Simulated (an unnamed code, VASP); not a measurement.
# Cross-check of Ti9Al44O84 (glassy 29TiO2-71Al2O3 (mol %)) between VASP and the unnamed code

Wanted: the spread between two codes on one cell, functional and k mesh. Of the first pair: The structure shown is the start of the unnamed-code relaxation below; VASP solves that cell, so the two are compared at the walk's first step.

Method: plane waves, with VASP 6.6.1 beside it; LDA, in the unnamed code.

## Step 1: The structure

The cell holds 137 atoms: 9 Ti, 44 Al and 84 O. Cell: a = 11.046 Å, b = 11.524 Å, c = 11.787 Å, α = 89.3°, β = 92.2°, γ = 91.4°. As first built, before any earlier steps moved the atoms or strained the cell (in the runner's words): 137 atoms (9 Ti, 44 Al, 84 O) placed at random at 3.12 g/cm^3, melted at 4000 K for 10 ps at fixed volume with the Morse and Coulomb pair potential with partial charges (Pedone, Malavasi, Menziani, Cormack and Segre, J. Phys. Chem. B 110, 11780 (2006)). Quenched from 4000 K to 300 K at 100 K/ps and fixed volume, held 10 ps at zero pressure.

## Step 2: unnamed code: relaxation, LDA

The unnamed code runs on its PAW soft_1 files.

The two programs are compared at the cell with which this relaxation starts, whose forces are those of its first step.

input.yaml reads:

```yaml
crystal:
  lattice:
    - [11.04298, -0.14155, -0.2141]
    - [-0.14155, 11.52247, 0.0673]
    - [-0.2141, 0.0673, 11.78472]
  atoms:
    - { symbol: Ti, position: [0.17165, 0.93968, 0.44939] }
    - { symbol: Ti, position: [0.78608, 0.6625, 0.02683] }
    - { symbol: Ti, position: [0.36484, 0.64233, 0.21145] }
    - { symbol: Ti, position: [0.2144, 0.96415, 0.07615] }
    - { symbol: Ti, position: [0.10231, 0.88067, 0.84313] }
    - { symbol: Ti, position: [0.93782, 0.05358, 0.62596] }
    - { symbol: Ti, position: [0.58509, 0.28696, 0.87454] }
    - { symbol: Ti, position: [0.8805, 0.59774, 0.31492] }
    - { symbol: Ti, position: [0.0086, 0.62787, 0.86483] }
    - { symbol: Al, position: [0.56233, 0.5527, 0.40935] }
    - { symbol: Al, position: [0.3184, 0.32833, 0.43644] }
    - { symbol: Al, position: [0.70734, 0.94607, 0.07948] }
    - { symbol: Al, position: [0.47526, 0.10137, 0.5045] }
    - { symbol: Al, position: [0.21602, 0.13506, 0.6272] }
    - { symbol: Al, position: [0.93482, 0.03735, 0.05392] }
    - { symbol: Al, position: [0.09698, 0.11756, 0.27369] }
    - { symbol: Al, position: [0.36538, 0.02734, 0.85698] }
    - { symbol: Al, position: [0.67475, 0.74756, 0.30745] }
    - { symbol: Al, position: [0.18017, 0.47015, 0.02907] }
    - { symbol: Al, position: [0.95609, 0.32437, 0.20966] }
    - { symbol: Al, position: [0.79987, 0.16266, 0.38383] }
    - { symbol: Al, position: [0.54195, 0.2943, 0.33263] }
    - { symbol: Al, position: [0.88914, 0.91712, 0.2996] }
    - { symbol: Al, position: [0.13061, 0.23716, 0.06818] }
    - { symbol: Al, position: [0.3683, 0.09384, 0.27818] }
    - { symbol: Al, position: [0.71613, 0.26167, 0.14055] }
    - { symbol: Al, position: [0.33387, 0.56871, 0.55133] }
    - { symbol: Al, position: [0.47629, 0.86415, 0.14131] }
    - { symbol: Al, position: [0.09197, 0.69584, 0.13376] }
    - { symbol: Al, position: [0.50328, 0.10727, 0.07403] }
[... 101 atom lines left out ...]
    - { symbol: O, position: [0.32067, 0.54506, 0.91088] }
    - { symbol: O, position: [0.81245, 0.11652, 0.7187] }
    - { symbol: O, position: [0.78034, 0.00992, 0.35788] }
    - { symbol: O, position: [0.41226, 0.21013, 0.40111] }
    - { symbol: O, position: [0.61504, 0.82766, 0.42558] }
    - { symbol: O, position: [0.60405, 0.23997, 0.02071] }
kpoints:
  mp_grid: { grid: [1, 1, 1] }
hamiltonian:
  xc: lda
  pseudopotentials: { kind: paw, paw: { folder: soft_1 }, xc_functional: pbe }
scf:
  occupations: { method: fixed }
output:
  forces: true
  eigenvalues: true
  stress: true
relax:
  f_tol: 0.05
  max_steps: 70
```

Started as:

```sh
> dft run input.yaml --threads 4 --pin off --max-ram 8192MiB --backend cpu --events-out ev --progress --plain --runs-dir out
```

Numbers of over 12 decimals in the logs are rounded to 6 here.

The log of the run:

```text
Warning: output.stress: scf.convergence.dr2_threshold = 1e-7 eV (the SCF's general default) is looser than the 1.08e-8 eV advised for a printed stress (1e-10 eV for each atom of the cell: 137, of which 108 are counted). What an SCF threshold leaves in a stress goes as its square root, and in the free energy as the threshold itself, and one threshold admits the most on a small cell: [figures from the program's tests c [...]
Engine: dft, aarch64-unknown-linux-gnu
Pseudopotentials: kind: paw
Pseudopotential: Ti, paw, valence charge 12, recommended cutoff 420 eV (normal), soft_1/Ti.paw
Pseudopotential: Al, paw, valence charge 3, recommended cutoff 420 eV (normal), soft_1/Al.paw
Pseudopotential: O, paw, valence charge 6, recommended cutoff 420 eV (normal), soft_1/O.paw
Functional definition: SPW92
  exchange = slater_x
  correlation = pw_c
Crystal: 137 atoms, lattice volume = 1498.706 Å³
Basis set: ecut = 420 eV, 29293 PW (Γ)
Bands: 509, of which v1, the nominal top of the filled ones, is band 372 counted from 1 (371 counted from 0)
Symmetry: 1 space group operations
Space group: P1 (ITA 1), of the structure as read, at distance tolerance 1.1e-4 Å
k-points: 1
Non-local potential: Ti, projectors of the file, l = 0: 3, l = 1: 2, l = 2: 3, l = 3: 1
Non-local potential: Al, projectors of the file, l = 0: 2, l = 1: 2, l = 2: 1
Non-local potential: O, projectors of the file, l = 0: 2, l = 1: 2, l = 2: 1
PAW form: soft (Blöchl's): semilocal exchange-correlation on the pseudo side does not see the compensation charge
PAW frozen core: Ti, regenerated for the run's functional, and the local potential with it (the file was generated under x = pbe(κ = 0.804, μ = 0.219515), c = pbe(β = 0.066725))
PAW frozen core: Al, regenerated for the run's functional, and the local potential with it (the file was generated under x = pbe(κ = 0.804, μ = 0.219515), c = pbe(β = 0.066725))
PAW frozen core: O, regenerated for the run's functional, and the local potential with it (the file was generated under x = pbe(κ = 0.804, μ = 0.219515), c = pbe(β = 0.066725))
PAW one-centre angular grid: Ti, 590 points (default); XC on 64 Gauss nodes
PAW one-centre angular grid: Al, 110 points (default); XC on 64 Gauss nodes
PAW one-centre angular grid: O, 110 points (default); XC on 64 Gauss nodes
Initial density: superposition of atomic densities (chi_scale 0.1, normalization cell, long waves kept (reshape's long-wave potential 0.82 eV rms))
Initial wavefunctions: pseudopotential atomic-orbital guess
Functional: x = slater, c = lda
SCF iter   1: F=—  HF=-91522.998531 eV  |F-HF|=—  |Δ(HF+E_count)|=         —  Δρ=1.34e-1  dr2=6.56e2  ethr=3.10e-3  ⟨swp⟩=4.0  Hψ=1672  notcnv=0  defer=127
preconditioner: auto → Resta (q_TF=auto, 2.428 Å⁻¹)  ε∞=4.4  [insulator: Δε(μ)=0.067 eV  Ē_g=13.522 eV  n_scr=362 (ndim 8)  ℏωp=24.9 eV  f_vac=0.006  ε∞_Penn≈4.4]
SCF iter   2: F=—  HF=-91507.245785 eV  |F-HF|=—  |Δ(HF+E_count)|=    1.58e1  Δρ=1.01e-1  dr2=1.77e2  ethr=3.10e-3  ⟨swp⟩=3.0  Hψ=1316  notcnv=0  defer=130
SCF iter   3: F=—  HF=-91464.762664 eV  |F-HF|=—  |Δ(HF+E_count)|=    4.25e1  Δρ=4.48e-2  dr2=3.96e1  ethr=3.10e-3  ⟨swp⟩=3.0  Hψ=964  notcnv=0  defer=130
SCF iter   4: F=—  HF=-91456.102178 eV  |F-HF|=—  |Δ(HF+E_count)|=    8.66e0  Δρ=2.76e-2  dr2=1.36e1  ethr=3.10e-3  ⟨swp⟩=2.0  Hψ=962  notcnv=0  defer=135
SCF iter   5: F=—  HF=-91454.213490 eV  |F-HF|=—  |Δ(HF+E_count)|=    1.89e0  Δρ=1.50e-2  dr2=3.57e0  ethr=1.83e-3  ⟨swp⟩=3.0  Hψ=956  notcnv=0  defer=131
SCF iter   6: F=—  HF=-91453.680408 eV  |F-HF|=—  |Δ(HF+E_count)|=   5.33e-1  Δρ=5.85e-3  dr2=5.83e-1  ethr=4.79e-4  ⟨swp⟩=3.0  Hψ=1237  notcnv=0  defer=131
SCF iter   7: F=—  HF=-91453.603770 eV  |F-HF|=—  |Δ(HF+E_count)|=   7.66e-2  Δρ=2.40e-3  dr2=1.05e-1  ethr=7.83e-5  ⟨swp⟩=3.0  Hψ=642  notcnv=0  defer=135
SCF iter   8: F=—  HF=-91453.592606 eV  |F-HF|=—  |Δ(HF+E_count)|=   1.12e-2  Δρ=1.06e-3  dr2=2.01e-2  ethr=1.41e-5  ⟨swp⟩=3.0  Hψ=640  notcnv=0  defer=135
[...]
- { symbol: Al, position: [0.869707, 0.412084, 0.930284] }
    - { symbol: Al, position: [0.786142, 0.775995, 0.769791] }
    - { symbol: Al, position: [0.359845, 0.463393, 0.788167] }
    - { symbol: Al, position: [0.359633, 0.351726, 0.168332] }
    - { symbol: Al, position: [0.851941, 0.381936, 0.661826] }
    - { symbol: Al, position: [0.140061, 0.670574, 0.391103] }
    - { symbol: Al, position: [0.472567, 0.642887, 0.968229] }
    - { symbol: Al, position: [0.678224, 0.533331, 0.776812] }
    - { symbol: Al, position: [0.371440, 0.905106, 0.638898] }
    - { symbol: Al, position: [0.042574, 0.535746, 0.577058] }
    - { symbol: Al, position: [0.803469, 0.635900, 0.552911] }
    - { symbol: Al, position: [0.548861, 0.826474, 0.777340] }
    - { symbol: Al, position: [0.291016, 0.252002, 0.887262] }
    - { symbol: Al, position: [0.632114, 0.028610, 0.304189] }
    - { symbol: Al, position: [0.737814, 0.044738, 0.830530] }
    - { symbol: Al, position: [0.602021, 0.519128, 0.163509] }
    - { symbol: Al, position: [0.077079, 0.292569, 0.786908] }
    - { symbol: Al, position: [0.671609, 0.887910, 0.565254] }
    - { symbol: Al, position: [0.448625, 0.793866, 0.428503] }
    - { symbol: Al, position: [0.543089, 0.372186, 0.591611] }
    - { symbol: Al, position: [0.665429, 0.165212, 0.650271] }
    - { symbol: Al, position: [0.041776, 0.258443, 0.504200] }
    - { symbol: Al, position: [0.296769, 0.699139, 0.802641] }
    - { symbol: O, position: [0.658388, 0.684381, 0.798262] }
    - { symbol: O, position: [0.445996, 0.745678, 0.857072] }
    - { symbol: O, position: [0.697718, 0.902154, 0.786431] }
    - { symbol: O, position: [0.906532, 0.169400, 0.504390] }
    - { symbol: O, position: [0.378865, 0.416594, 0.539955] }
    - { symbol: O, position: [0.578995, 0.414682, 0.443807] }
    - { symbol: O, position: [0.761272, 0.595115, 0.186066] }
    - { symbol: O, position: [0.035189, 0.656335, 0.273344] }
    - { symbol: O, position: [0.784902, 0.525427, 0.659657] }
    - { symbol: O, position: [0.486243, 0.021079, 0.363924] }
    - { symbol: O, position: [0.378675, 0.991330, 0.154718] }
    - { symbol: O, position: [0.985368, 0.151446, 0.124888] }
    - { symbol: O, position: [0.716757, 0.310762, 0.623387] }
    - { symbol: O, position: [0.257348, 0.935228, 0.926381] }
    - { symbol: O, position: [0.427428, 0.210682, 0.181106] }
    - { symbol: O, position: [0.832376, 0.565735, 0.898380] }
    - { symbol: O, position: [0.036682, 0.481766, 0.945196] }
    - { symbol: O, position: [0.655338, 0.180407, 0.392684] }
    - { symbol: O, position: [0.940330, 0.611297, 0.484285] }
    - { symbol: O, position: [0.453058, 0.638714, 0.480159] }
    - { symbol: O, position: [0.551614, 0.961891, 0.031053] }
    - { symbol: O, position: [0.222247, 0.368570, 0.789427] }
    - { symbol: O, position: [0.453815, 0.956265, 0.771757] }
    - { symbol: O, position: [0.205729, 0.592420, 0.111042] }
[...]
- { symbol: O, position: [0.718540, 0.616498, 0.424105] }
    - { symbol: O, position: [0.066520, 0.200729, 0.666381] }
    - { symbol: O, position: [0.352484, 0.559006, 0.904753] }
    - { symbol: O, position: [0.815769, 0.108333, 0.716651] }
    - { symbol: O, position: [0.784739, 0.012043, 0.350380] }
    - { symbol: O, position: [0.428956, 0.221182, 0.399545] }
    - { symbol: O, position: [0.611153, 0.827112, 0.430356] }
    - { symbol: O, position: [0.602174, 0.241780, 0.018657] }
```

Wall time 7.5 min (4 threads of Arm Neoverse V2, shared host); peak memory 2.2 GiB.

The column dr2 measures how far the density is from self-consistency, as an energy; F and HF (Harris–Foulkes) agree once it is small.

## Step 3: VASP: single point, LDA, start cell, pair 1

The same cell, functional (in two slightly different forms) and mesh now go to VASP, with its own data sets.

Lines of VASP's logs that name or quote its potential files are left out.

INCAR reads:

```
SYSTEM = Ti9Al44O84
PREC = Accurate
ENCUT = 520
EDIFF = 1E-06
NELM = 120
ISMEAR = 0
SIGMA = 0.01
LREAL = Auto
ALGO = Normal
GGA = PW92
NBANDS = 467
LASPH = .TRUE.
LORBIT = 11
LWAVE = .FALSE.
LCHARG = .FALSE.
ISIF = 2
GGA_COMPAT = .FALSE.
EFERMI = MIDGAP
```

POSCAR reads:

```
Ti9Al44O84
1.0
   11.0429800000     -0.1415500000     -0.2141000000
   -0.1415500000     11.5224700000      0.0673000000
   -0.2141000000      0.0673000000     11.7847200000
Ti Al O
9 44 84
Direct
    0.1716498505      0.9396816165      0.4493878226
    0.7860760433      0.6625023318      0.0268324130
    0.3648374924      0.6423286101      0.2114503350
    0.2143968125      0.9641529052      0.0761507161
    0.1023069163      0.8806739344      0.8431286068
    0.9378177969      0.0535840755      0.6259614638
    0.5850919540      0.2869578273      0.8745439795
    0.8804992165      0.5977399206      0.3149236457
    0.0085968832      0.6278700485      0.8648304702
    0.5623279834      0.5526981751      0.4093519264
    0.3184028513      0.3283321889      0.4364357655
    0.7073392693      0.9460710029      0.0794818001
    0.4752578495      0.1013688622      0.5045033383
    0.2160197235      0.1350636734      0.6271986129
    0.9348229863      0.0373527013      0.0539199713
    0.0969790595      0.1175623021      0.2736892581
    0.3653769148      0.0273417285      0.8569815065
    0.6747492687      0.7475583916      0.3074534769
    0.1801662415      0.4701462795      0.0290658368
    0.9560917681      0.3243683653      0.2096587154
    0.7998658529      0.1626638556      0.3838278722
    0.5419527474      0.2942969310      0.3326278350
    0.8891407500      0.9171205966      0.2996034542
    0.1306140281      0.2371626726      0.0681817994
    0.3683010626      0.0938437424      0.2781769591
    0.7161319609      0.2616721614      0.1405475324
    0.3338719693      0.5687109492      0.5513332300
    0.4762912563      0.8641470762      0.1413115339
    0.0919711065      0.6958417989      0.1337631154
    0.5032821390      0.1072736409      0.0740308798
[... 101 atom lines left out ...]
    0.3206717929      0.5450557757      0.9108806639
    0.8124498976      0.1165230744      0.7187021431
    0.7803442281      0.0099173585      0.3578790384
    0.4122638346      0.2101338951      0.4011061507
    0.6150398707      0.8276625712      0.4255831573
    0.6040490504      0.2399667147      0.0207113229
```

KPOINTS reads:

```
Automatic mesh
0
Gamma
1 1 1
0 0 0
```

PAW data sets: Ti_sv, Al and O (LDA family, release 64).

Started as:

```sh
> export OMP_NUM_THREADS=3
> mpirun -np 1 vasp_gam
```

The log of the run:

```text
[banner, memory and clock lines left out]
running    1 mpi-ranks, on    1 nodes
[...]
Offloading initialized ...    1 GPUs detected
[...]
|                                                                             |
|               ----> ADVICE to this user running VASP <----                  |
|                                                                             |
|     You enforced a specific xc type in the INCAR file but a different       |
|     [... a line on the potential file left out ...]
|     I HOPE YOU KNOW WHAT YOU ARE DOING!                                     |
|                                                                             |

 LDA part: xc-table for (Slater(with rela. corr.)+PW92), standard interpolation
 POSCAR, INCAR and KPOINTS ok, starting setup
[...]
entering main loop
       N       E                     dE             d eps       ncg     rms          rms(c)
DAV:   1     0.879121582622E+04    0.87912E+04   -0.42548E+05   934   0.169E+03
DAV:   2    -0.288794478114E+02   -0.88201E+04   -0.83129E+04  1086   0.450E+02
DAV:   3    -0.125674533414E+04   -0.12279E+04   -0.12066E+04  1057   0.180E+02
DAV:   4    -0.133529518225E+04   -0.78550E+02   -0.78143E+02  1284   0.462E+01
[...]
DAV:  19    -0.114734602982E+04    0.82912E-05   -0.31402E-05  1132   0.123E-02    0.138E-02
DAV:  20    -0.114734602587E+04    0.39485E-05   -0.13312E-05  1100   0.106E-02    0.649E-03
DAV:  21    -0.114734602562E+04    0.24377E-06   -0.56497E-06  1068   0.621E-03
   1 F= -.11473460E+04 E0= -.11473460E+04  d E =0.000000E+00
```

Parts of OUTCAR (step 3):

```text
  Total      -99.0695818    -96.1435073    -94.0123682      0.1543485      1.1399063     -0.7550846
  in kB     -105.9093978   -102.7813057   -100.5030315      0.1650048      1.2186061     -0.8072160
  external PRESSURE =    -103.0645783 kB  Pullay stress =       0.0000000 kB

 POSITION                                       TOTAL-FORCE (eV/Angst)
 -----------------------------------------------------------------------------------
      1.66630     10.83340      5.32240        -0.397618     -0.029296      0.049383
      8.58110      7.52420      0.19250         0.057517      0.405418      0.048611
      3.89270      7.36380      2.45700        -0.145327      0.394909      0.199784
[...]
4.85930      7.32670      5.60100        -0.093771     -0.164919     -0.153724
      5.92710     10.97950      0.18320         0.160575      0.151942      0.600071
      2.22820      4.22020      9.19200         0.087124     -0.238381      0.295820
      4.69370     10.84730      9.08890        -0.313810     -0.129383      0.018690
      2.23630      6.85450      1.32760        -0.181028      0.002716     -0.032960
      6.71000      4.22450      2.36650        -0.071850     -0.024188     -0.067569
      0.47340      2.92430      3.99150        -0.076675     -0.304907     -0.084732
      9.21670      3.88020      0.63780        -0.038287     -0.062847     -0.056503
      3.23690      6.81390      8.19290         0.127454     -0.196056      0.028674
      0.11510     11.39390      3.92260        -0.048041      0.107003     -0.096375
[...]
-----------------------------------------------------------------------------------
    total drift:                               -0.036550     -0.033243     -0.007660

  FREE ENERGIE OF THE ION-ELECTRON SYSTEM (eV)
  ---------------------------------------------------
  free  energy   TOTEN  =     -1147.3460256228 eV

  energy  without entropy=    -1147.3460256228  energy(sigma->0) =    -1147.34602562

[... 3 further parts left out ...]
[key lines of the parts left out:]
E-fermi :   4.9278
```

The run ends at a pressure of -10.31 GPa, with forces up to 0.72 eV/Å.

## Step 4: Side by side

Known differences besides the potentials themselves: the two LDA forms differ slightly; fixed occupations in the unnamed code, narrow Gaussian smearing in VASP; the cutoff is 420 eV in the unnamed code and 520 eV in VASP (PREC = Accurate, projectors in real space); VASP's log shows a relativistic correction to its local exchange, the unnamed code's none. Total energies have different zeros and are not compared.

Forces on 8 of the 137 atoms, those with the largest forces and the largest differences (eV/Å; atoms numbered as in POSCAR):

| atom | unnamed code x, y, z | VASP x, y, z |
| --- | --- | --- |
| Ti6 | -0.493, -0.366, -0.106 | -0.356, -0.232, -0.079 |
| Ti8 | 0.412, -0.451, -0.274 | 0.329, -0.293, -0.225 |
| O74 | 0.178, 0.159, 0.632 | 0.161, 0.152, 0.600 |
| O83 | -0.006, 0.327, -0.546 | -0.034, 0.233, -0.479 |
| O94 | 0.743, 0.239, -0.251 | 0.658, 0.173, -0.225 |
| O99 | 0.341, 0.621, 0.446 | 0.222, 0.494, 0.380 |
| O120 | -0.135, 0.749, -0.009 | -0.094, 0.580, -0.043 |
| O126 | 0.278, -0.703, 0.304 | 0.212, -0.514, 0.281 |

The forces differ by 34 meV/Å r.m.s., which is 19.1 % of the r.m.s. force of 0.179 eV/Å (both taken over all components).

## Step 5: unnamed code: relaxation, LDA

This run makes the geometry at which the two programs are then compared.

The structure compared here is the end of the unnamed-code relaxation.

This is the run of step 2 again, met here at its other cell.

[end of part 1 of 2]

[Lines on the potential files, build, host, timing and source positions are cut from VASP's logs without a mark.]

[Logs are printed without paths, hosts, clocks, repeated set-up lines and the standing remarks that a program may print on its own settings, such as how far it seeks lower states.]

[Hosts, paths, dates, database ids (printed as entryN), source tags and the programs' standing remarks are cut or masked in the printed files.]

[VASP runs that did not converge can be left out without a line of their own.]
